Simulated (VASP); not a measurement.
# LaCu5 (P6/mmm) in VASP: reference runs

Reference runs on LaCu5: the cell as given and a disturbed copy.

Program: VASP 6.6.1. These are calculated values, not measurements. Logs are shortened: lines on timing, memory, paths and dates and some standing lists are left out, and cuts for length are marked.

## Step 1: The structure

Symmetry: P6/mmm, No. 191, hexagonal system. The conventional cell has a = 5.128 Å, b = 5.128 Å, c = 4.074 Å, α = 90.00°, β = 90.00°, γ = 120.00°. La (site symmetry 6/mmm) has 18 Cu at 2.96 to 3.27 Å as nearest neighbours. Around Cu (site symmetry mmm) lie 8 Cu at 2.52 to 2.56 Å. Around Cu (site symmetry -6m2) lie 6 Cu at 2.52 Å.

The cell comes from a database or a generator and needn't be the stable form of this composition.

## Step 2: Single point, PBE (atoms moved at random, drawn with an rms of 0.05 Å)

INCAR

```
PREC = Accurate
ENCUT = 520
EDIFF = 1E-7
ISMEAR = -1
SIGMA = 0.05
LREAL = F
LASPH = T
NELM = 100
ALGO = Normal
ISIF = 2
LWAVE = F
LCHARG = T
GGA = PE
LELF = T
LVHAR = T
NBANDS = 42
```

KPOINTS

```
regular mesh
0
Gamma
  6 6 7
```

POSCAR

```
LaCu5
1.0
    5.1284587367      0.0000000000      0.0000000000
   -2.5642293683      4.4413755482      0.0000000000
    0.0000000000      0.0000000000      4.0735767500
La Cu
1 5
Direct
    0.0014430000      0.0058030000      0.0169400000
    0.4982640000      0.5025340000      0.4904960000
    0.5058110000      0.0039070000      0.5008010000
    0.6680190000      0.3307040000     -0.0093520000
    0.3195430000      0.6547120000     -0.0002490000
    0.0110440000      0.5122150000      0.5070700000
```

Potentials or basis: VASP PAW PBE potentials, release 64 (La, Cu).

The run is started by

```sh
> cat potpaw_PBE.64/La/POTCAR potpaw_PBE.64/Cu/POTCAR > POTCAR
> mpirun -np 1 vasp_std > vasp.out
```

OUTCAR:

```text
PREC = Accurate
   ENCUT = 520
   EDIFF = 1E-7
   ISMEAR = -1
   LREAL = F
   LASPH = T
   NELM = 100
   ISIF = 2
   GGA = PE

 ion  position               nearest neighbor table
   1  0.001  0.006  0.017-   5 2.88   4 2.93   4 2.96   5 2.97   4 3.00   5 3.03   2 3.20   3 3.21
                             2 3.22
   2  0.498  0.503  0.490-   5 2.48   6 2.52   4 2.54   4 2.54   5 2.54   3 2.55   3 2.58   6 2.61
                             1 3.20   1 3.22
   3  0.506  0.004  0.501-   4 2.47   6 2.53   4 2.53   2 2.55   5 2.56   5 2.56   2 2.58   6 2.60
                             1 3.21
   4  0.668  0.331  0.991-   3 2.47   6 2.49   3 2.53   2 2.54   2 2.54   6 2.60   1 2.93   1 2.96
                             1 3.00
   5  0.320  0.655  1.000-   6 2.43   6 2.48   2 2.48   2 2.54   3 2.56   3 2.56   1 2.88   1 2.97
                             1 3.03
   6  0.011  0.512  0.507-   5 2.43   5 2.48   4 2.49   2 2.52   3 2.53   4 2.60   3 2.60   2 2.61

  LATTYP: Found a hexagonal cell.
 ALAT       =     5.1284587367
 C/A-ratio  =     0.7943081848

  Lattice vectors:

 A1 = (   5.1284587367,   0.0000000000,   0.0000000000)
 A2 = (  -2.5642293683,   4.4413755482,   0.0000000000)
 A3 = (   0.0000000000,   0.0000000000,   4.0735767500)

Analysis of symmetry for initial positions (statically):
=====================================================================
 Subroutine PRICEL returns:
 Original cell was already a primitive cell.

 Routine SETGRP: Setting up the symmetry group for a
 hexagonal supercell.

 Subroutine GETGRP returns: Found  1 space group operations
 (whereof  1 operations were pure point group operations)
 out of a pool of 24 trial point group operations.

The static configuration has the point symmetry C_1 .

Analysis of symmetry for dynamics (positions and initial velocities):
=====================================================================
 Subroutine PRICEL returns:
 Original cell was already a primitive cell.

 Routine SETGRP: Setting up the symmetry group for a
 hexagonal supercell.

 Subroutine GETGRP returns: Found  1 space group operations
 (whereof  1 operations were pure point group operations)
 out of a pool of 24 trial point group operations.

The dynamic configuration has the point symmetry C_1 .

 Subroutine INISYM returns: Found  1 space group operations
 (whereof  1 operations are pure point group operations),
 and found     1 'primitive' translations

[... 104 lines left out ...]
   EDIFFG = 0.1E-05   stopping-criterion for IOM
   NSW    =      0    number of steps for IOM
   IBRION =     -1    ionic relax: 0-MD 1-quasi-New 2-CG
   NFREE  =      0    steps in history (QN), initial steepest desc. (CG)
   ISIF   =      2    stress and relaxation
   ISYM   =      2    0-nonsym 1-usesym 2-fastsym
   POTIM  = 0.5000    time-step for ionic-motion
   TEBEG  =    0.0;   TEEND  =   0.0 temperature during run
   PSTRESS=    0.0 pullay stress
   NELECT =      66.0000    total number of electrons
   NUPDOWN=      -1.0000    fix difference up-down
   EMIN   =  10.00;   EMAX   =-10.00  energy-range for DOS
   EFERMI =   0.00;   METHOD = LEGACY
   ISMEAR =    -1;   SIGMA  =   0.05  broadening in eV -4-tet -1-fermi 0-gaus
   EFERMI_NEDOS =   21; number of points for ismear=-14 and -15
   IALGO  =     38    algorithm
   IMIX   =      4    mixing-type and parameters
     AMIX     =   0.40;   BMIX     =  1.00
     AMIX_MAG =   1.60;   BMIX_MAG =  1.00
  volume/ion in A,a.u.               =      15.46       104.36
  Fermi-wavevector in a.u.,A,eV,Ry     =   1.461379  2.761605 29.056972  2.135627
  Thomas-Fermi vector in A             =   2.577717
   LORBIT       =      0    0 simple, 1 ext, 2 COOP (PROOUT), +10 PAW based schemes
   GGA     = PE    functional components
   LHFCALC =     F    Hartree Fock is set to
   AEXX    =    0.0000 exact exchange contribution
   IVDW    =     0    specifies the selected vdW correction
   LEPSILON=     F    determine dielectric tensor
   LRPA    =     F    only Hartree local field effects (RPA)
 non-spin polarized calculation
  energy-cutoff  :      520.00
  volume of cell :       92.79
 maximum number of plane-waves:      2559
 NGX is ok and might be reduce to    40
   NGX = 19   NGY = 19   NGZ = 15

 number of electron      66.0000009 magnetization

 Free energy of the ion-electron system (eV)
  ---------------------------------------------------
  ext. energy  EPLUGINS =         0.00000000
  ---------------------------------------------------
  free energy    TOTEN  =       -24.38288036 eV

  energy without entropy =      -24.34978945  energy(sigma->0) =      -24.36633490

 E-fermi :   8.1639     XC(G=0): -11.7290

 val. band max:        8.1597087395   @ k =   0.1667   0.0000   0.4286
 cond. band min:       8.1770521014   @ k =  -0.1667  -0.0000   0.4286
 fundamental gap:      0.0173433619
 Fermi energy:         8.1638677536

 k-point     1 :       0.0000    0.0000    0.0000
  band No.  band energies     occupation
      1     -24.3580      2.00000
      2      -8.2396      2.00000
      3      -8.2151      2.00000
      4      -8.0026      2.00000
      5       0.0484      2.00000
      6       3.3271      2.00000
[... 1069 lines left out ...]
     41      10.5904      0.00000
     42      10.6699      0.00000

 [... further k-points ...]

------------------------ aborting loop because EDIFF is reached ----------------------------------------

  FORCE on cell =-STRESS in cart. coord.  units (eV):
  Direction    XX          YY          ZZ          XY          YZ          ZX
  --------------------------------------------------------------------------------------
  -------------------------------------------------------------------------------------
  Total        2.5191111      2.6180145      2.3961464     -0.0490087      0.0098516      0.0628601
  in kB       43.4988369     45.2066540     41.3755394     -0.8462592      0.1701125      1.0854382
  external PRESSURE =      43.3603434 kB  Pullay stress =       0.0000000 kB

 VOLUME and BASIS-vectors are now :
 -----------------------------------------------------------------------------
  energy-cutoff  :      520.00
  volume of cell :       92.79
      direct lattice vectors                 reciprocal lattice vectors
     5.128458737  0.000000000  0.000000000     0.194990357  0.112577735  0.000000000
    -2.564229368  4.441375548  0.000000000     0.000000000  0.225155470  0.000000000
     0.000000000  0.000000000  4.073576750     0.000000000  0.000000000  0.245484512

 POSITION                                       TOTAL-FORCE (eV/Angst)
 -----------------------------------------------------------------------------------
     -0.00748      0.02577      0.06901        -0.014013     -0.330961     -0.048700
      1.26671      2.23194      1.99807         0.248557     -0.056526      0.190778
      2.58401      0.01735      2.04005        -0.041332     -0.005675     -0.084107
      2.57791      1.46878      4.03548        -0.055365      0.221903      0.227701
     -0.04007      2.90782      4.07256         0.222851      0.423186     -0.038453
     -1.25680      2.27494      2.06559        -0.360699     -0.251928     -0.247219
 -----------------------------------------------------------------------------------
    total drift:                                0.000563      0.000641      0.001182

  FREE ENERGIE OF THE ION-ELECTRON SYSTEM (eV)
  ---------------------------------------------------
  free  energy   TOTEN  =       -24.3828803561 eV

  energy  without entropy=      -24.3497894451  energy(sigma->0) =      -24.36633490
```

stdout:

```text
POSCAR found type information on POSCAR LaCu
 POSCAR found :  2 types and       6 ions
 scaLAPACK will be used
 LDA part: xc-table for (Slater+PW92), standard interpolation
 POSCAR, INCAR and KPOINTS ok, starting setup
 FFT: planning ... GRIDC
 FFT: planning ... GRID_SOFT
 FFT: planning ... GRID
 WAVECAR not read
 entering main loop
```

Wall time 8.5 min (1 thread of Intel Xeon 6975P-C (Granite Rapids), shared host); peak memory 0.54 GiB.

What came out:

```yaml
Free_energy: -24.3829 eV
Pressure: 4.3 GPa
Largest_force: 0.505 eV/Å
Band_gap_on_the_k_mesh: none (metal or under the smearing width)
```

Forces on the atoms (eV/Å):
```
La  -0.014 -0.331 -0.049
Cu   0.249 -0.057  0.191
Cu  -0.041 -0.006 -0.084
Cu  -0.055  0.222  0.228
Cu   0.223  0.423 -0.038
Cu  -0.361 -0.252 -0.247
```

Stress tensor (GPa, compression positive):
```
 4.35 -0.08  0.11
-0.08  4.52  0.02
 0.11  0.02  4.14
```

The run has no spin-orbit coupling, so splittings on La are missing.

## Step 3: Single point, PBE

INCAR

```
PREC = Accurate
ENCUT = 520
EDIFF = 1E-7
ISMEAR = -1
SIGMA = 0.05
LREAL = False
LASPH = True
NELM = 100
ALGO = Normal
ISIF = 2
LWAVE = False
LCHARG = False
GGA = PE
NBANDS = 42
```

KPOINTS is that of step 2.

POSCAR

```
LaCu5
1.0
    5.1284587367      0.0000000000      0.0000000000
   -2.5642293683      4.4413755482      0.0000000000
    0.0000000000      0.0000000000      4.0735767500
La Cu
1 5
Direct
    0.0000000000      0.0000000000      0.0000000000
    0.5000000000      0.5000000000      0.5000000000
    0.5000000000      0.0000000000      0.5000000000
    0.6666666667      0.3333333333      0.0000000000
    0.3333333333      0.6666666667      0.0000000000
    0.0000000000      0.5000000000      0.5000000000
```

Potentials or basis: VASP PAW PBE potentials, release 64 (La, Cu).

The run is started by

```sh
> cat potpaw_PBE.64/La/POTCAR potpaw_PBE.64/Cu/POTCAR > POTCAR
> mpirun -np 1 vasp_std > vasp.out
```

OUTCAR:

```text
PREC = Accurate
   ENCUT = 520
   EDIFF = 1E-7
   ISMEAR = -1
   LREAL = False
   LASPH = True
   NELM = 100
   ISIF = 2
   GGA = PE

 ion  position               nearest neighbor table
   1  0.000  0.000  0.000-   4 2.96   5 2.96   5 2.96   4 2.96   4 2.96   5 2.96
   2  0.500  0.500  0.500-   4 2.52   5 2.52   4 2.52   5 2.52   3 2.56   3 2.56   6 2.56   6 2.56

   3  0.500  0.000  0.500-   4 2.52   5 2.52   4 2.52   5 2.52   2 2.56   2 2.56   6 2.56   6 2.56

   4  0.667  0.333  0.000-   3 2.52   3 2.52   6 2.52   6 2.52   2 2.52   2 2.52   1 2.96   1 2.96
                             1 2.96
   5  0.333  0.667  0.000-   3 2.52   3 2.52   6 2.52   6 2.52   2 2.52   2 2.52   1 2.96   1 2.96
                             1 2.96
   6  0.000  0.500  0.500-   4 2.52   5 2.52   4 2.52   5 2.52   3 2.56   3 2.56   2 2.56   2 2.56

  LATTYP: Found a hexagonal cell.
 ALAT       =     5.1284587367
 C/A-ratio  =     0.7943081848

  Lattice vectors:

 A1 = (   5.1284587367,   0.0000000000,   0.0000000000)
 A2 = (  -2.5642293683,   4.4413755482,   0.0000000000)
 A3 = (   0.0000000000,   0.0000000000,   4.0735767500)

Analysis of symmetry for initial positions (statically):
[... 187 lines left out ...]
 Fermi energy:         8.1682391583

 k-point     1 :       0.0000    0.0000    0.0000
  band No.  band energies     occupation
      1     -24.3613      2.00000
      2      -8.2269      2.00000
      3      -8.2269      2.00000
      4      -8.0052      2.00000
      5       0.0494      2.00000
      6       3.3294      2.00000
[... 1069 lines left out ...]
     41      10.5442      0.00000
     42      10.6053      0.00000

 [... further k-points ...]

------------------------ aborting loop because EDIFF is reached ----------------------------------------

  FORCE on cell =-STRESS in cart. coord.  units (eV):
  Direction    XX          YY          ZZ          XY          YZ          ZX
  --------------------------------------------------------------------------------------
  -------------------------------------------------------------------------------------
  Total        2.4267764      2.4267764      2.1679097      0.0000000     -0.0000000     -0.0000000
  in kB       41.9044445     41.9044445     37.4344545      0.0000000     -0.0000000     -0.0000000
  external PRESSURE =      40.4144478 kB  Pullay stress =       0.0000000 kB

 VOLUME and BASIS-vectors are now :
 -----------------------------------------------------------------------------
  energy-cutoff  :      520.00
  volume of cell :       92.79
      direct lattice vectors                 reciprocal lattice vectors
     5.128458737  0.000000000  0.000000000     0.194990357  0.112577735  0.000000000
    -2.564229368  4.441375548  0.000000000     0.000000000  0.225155470  0.000000000
     0.000000000  0.000000000  4.073576750     0.000000000  0.000000000  0.245484512

 POSITION                                       TOTAL-FORCE (eV/Angst)
 -----------------------------------------------------------------------------------
      0.00000      0.00000      0.00000         0.000000     -0.000000      0.000000
      1.28211      2.22069      2.03679         0.000000     -0.000000      0.000000
      2.56423      0.00000      2.03679         0.000000     -0.000000      0.000000
      2.56423      1.48046      0.00000         0.000000     -0.000000      0.000000
     -0.00000      2.96092      0.00000        -0.000000      0.000000     -0.000000
     -1.28211      2.22069      2.03679         0.000000     -0.000000      0.000000
 -----------------------------------------------------------------------------------
    total drift:                               -0.000000     -0.000000     -0.000000

  FREE ENERGIE OF THE ION-ELECTRON SYSTEM (eV)
  ---------------------------------------------------
  free  energy   TOTEN  =       -24.4316418944 eV

  energy  without entropy=      -24.3995247820  energy(sigma->0) =      -24.41558334
```

OSZICAR:

```text
N       E                     dE             d eps       ncg     rms          rms(c)
DAV:   1     0.586545166221E+03    0.58655E+03   -0.26164E+04  2368   0.271E+03
DAV:   2     0.683320450517E+02   -0.51821E+03   -0.49466E+03  2648   0.442E+02
[... 15 lines left out ...]
DAV:  18    -0.244316492637E+02    0.42600E-03   -0.23020E-03  3786   0.100E+00    0.111E-01
DAV:  19    -0.244316691870E+02   -0.19923E-04   -0.66404E-04  4018   0.290E-01    0.497E-02
DAV:  20    -0.244316570825E+02    0.12104E-04   -0.72317E-05  4068   0.996E-02    0.536E-02
DAV:  21    -0.244316451325E+02    0.11950E-04   -0.24358E-05  4092   0.482E-02    0.253E-02
DAV:  22    -0.244316432392E+02    0.18933E-05   -0.46069E-06  4486   0.449E-02    0.180E-02
DAV:  23    -0.244316418305E+02    0.14087E-05   -0.49168E-06  4064   0.295E-02    0.498E-03
DAV:  24    -0.244316418944E+02   -0.63947E-07   -0.99874E-07  3828   0.686E-03
   1 F= -.24431642E+02 E0= -.24415583E+02  d E =-.321171E-01
```

stdout:

```text
POSCAR found type information on POSCAR LaCu
 POSCAR found :  2 types and       6 ions
 scaLAPACK will be used
 LDA part: xc-table for (Slater+PW92), standard interpolation
 POSCAR, INCAR and KPOINTS ok, starting setup
 FFT: planning ... GRIDC
 FFT: planning ... GRID_SOFT
 FFT: planning ... GRID
 WAVECAR not read
 entering main loop
```

Run time: 9.2 min. Hardware: 1 thread of AMD EPYC, shared host; peak memory 0.23 GiB.

Results:

- Free energy: -24.4316 eV
- Pressure: 4.0 GPa
- Band gap on the k mesh: none (metal or under the smearing width)

Levels at points of the mesh, in eV from the Fermi level:
```
           k point  band 29  band 30  band 31  band 32  band 33  band 34  band 35  band 36  band 37  band 38
(0.00, 0.00, 0.00)    -1.85    -1.85    -0.99    -0.31    -0.31     0.45     0.59     1.30     1.30     2.27
(0.50, 0.00, 0.00)    -2.46    -2.42    -1.85    -1.02     0.08     0.78     1.43     1.87     1.98     2.01
```

The run has no spin-orbit coupling, so splittings on La are missing.
